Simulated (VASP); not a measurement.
Shape and ions are relaxed at each volume.

Energy against volume of As (a7). All values below come from PBEsol GGA, VASP's PBE PAW potentials (set 64) (plane waves; VASP 6.6.1).

```
V (Å³/atom)  E (eV/atom)
-----------  -----------
19.649          -5.09480
20.276          -5.10578
20.903          -5.10906
21.531          -5.10600
22.158          -5.09819
```

Fit a third-order Birch-Murnaghan equation of state.

```yaml
volume_per_atom: 20.89 Å^3/atom
bulk_modulus: 52.7 GPa
pressure_derivative_of_the_bulk_modulus: 6.88
```

Measured: bulk modulus 40.8 GPa at 0 K (computed value off by +29.0 %), as given by K. Lejaeghere et al., Critical reviews in solid state and materials sciences/CRC critical reviews in solid state and materials sciences (2013), arXiv:1204.2733 [extrapolated to 0 K and zero-point effects removed (source: thermally corrected experimental values)].

The compound is As in the a7 structure. It was relaxed first.
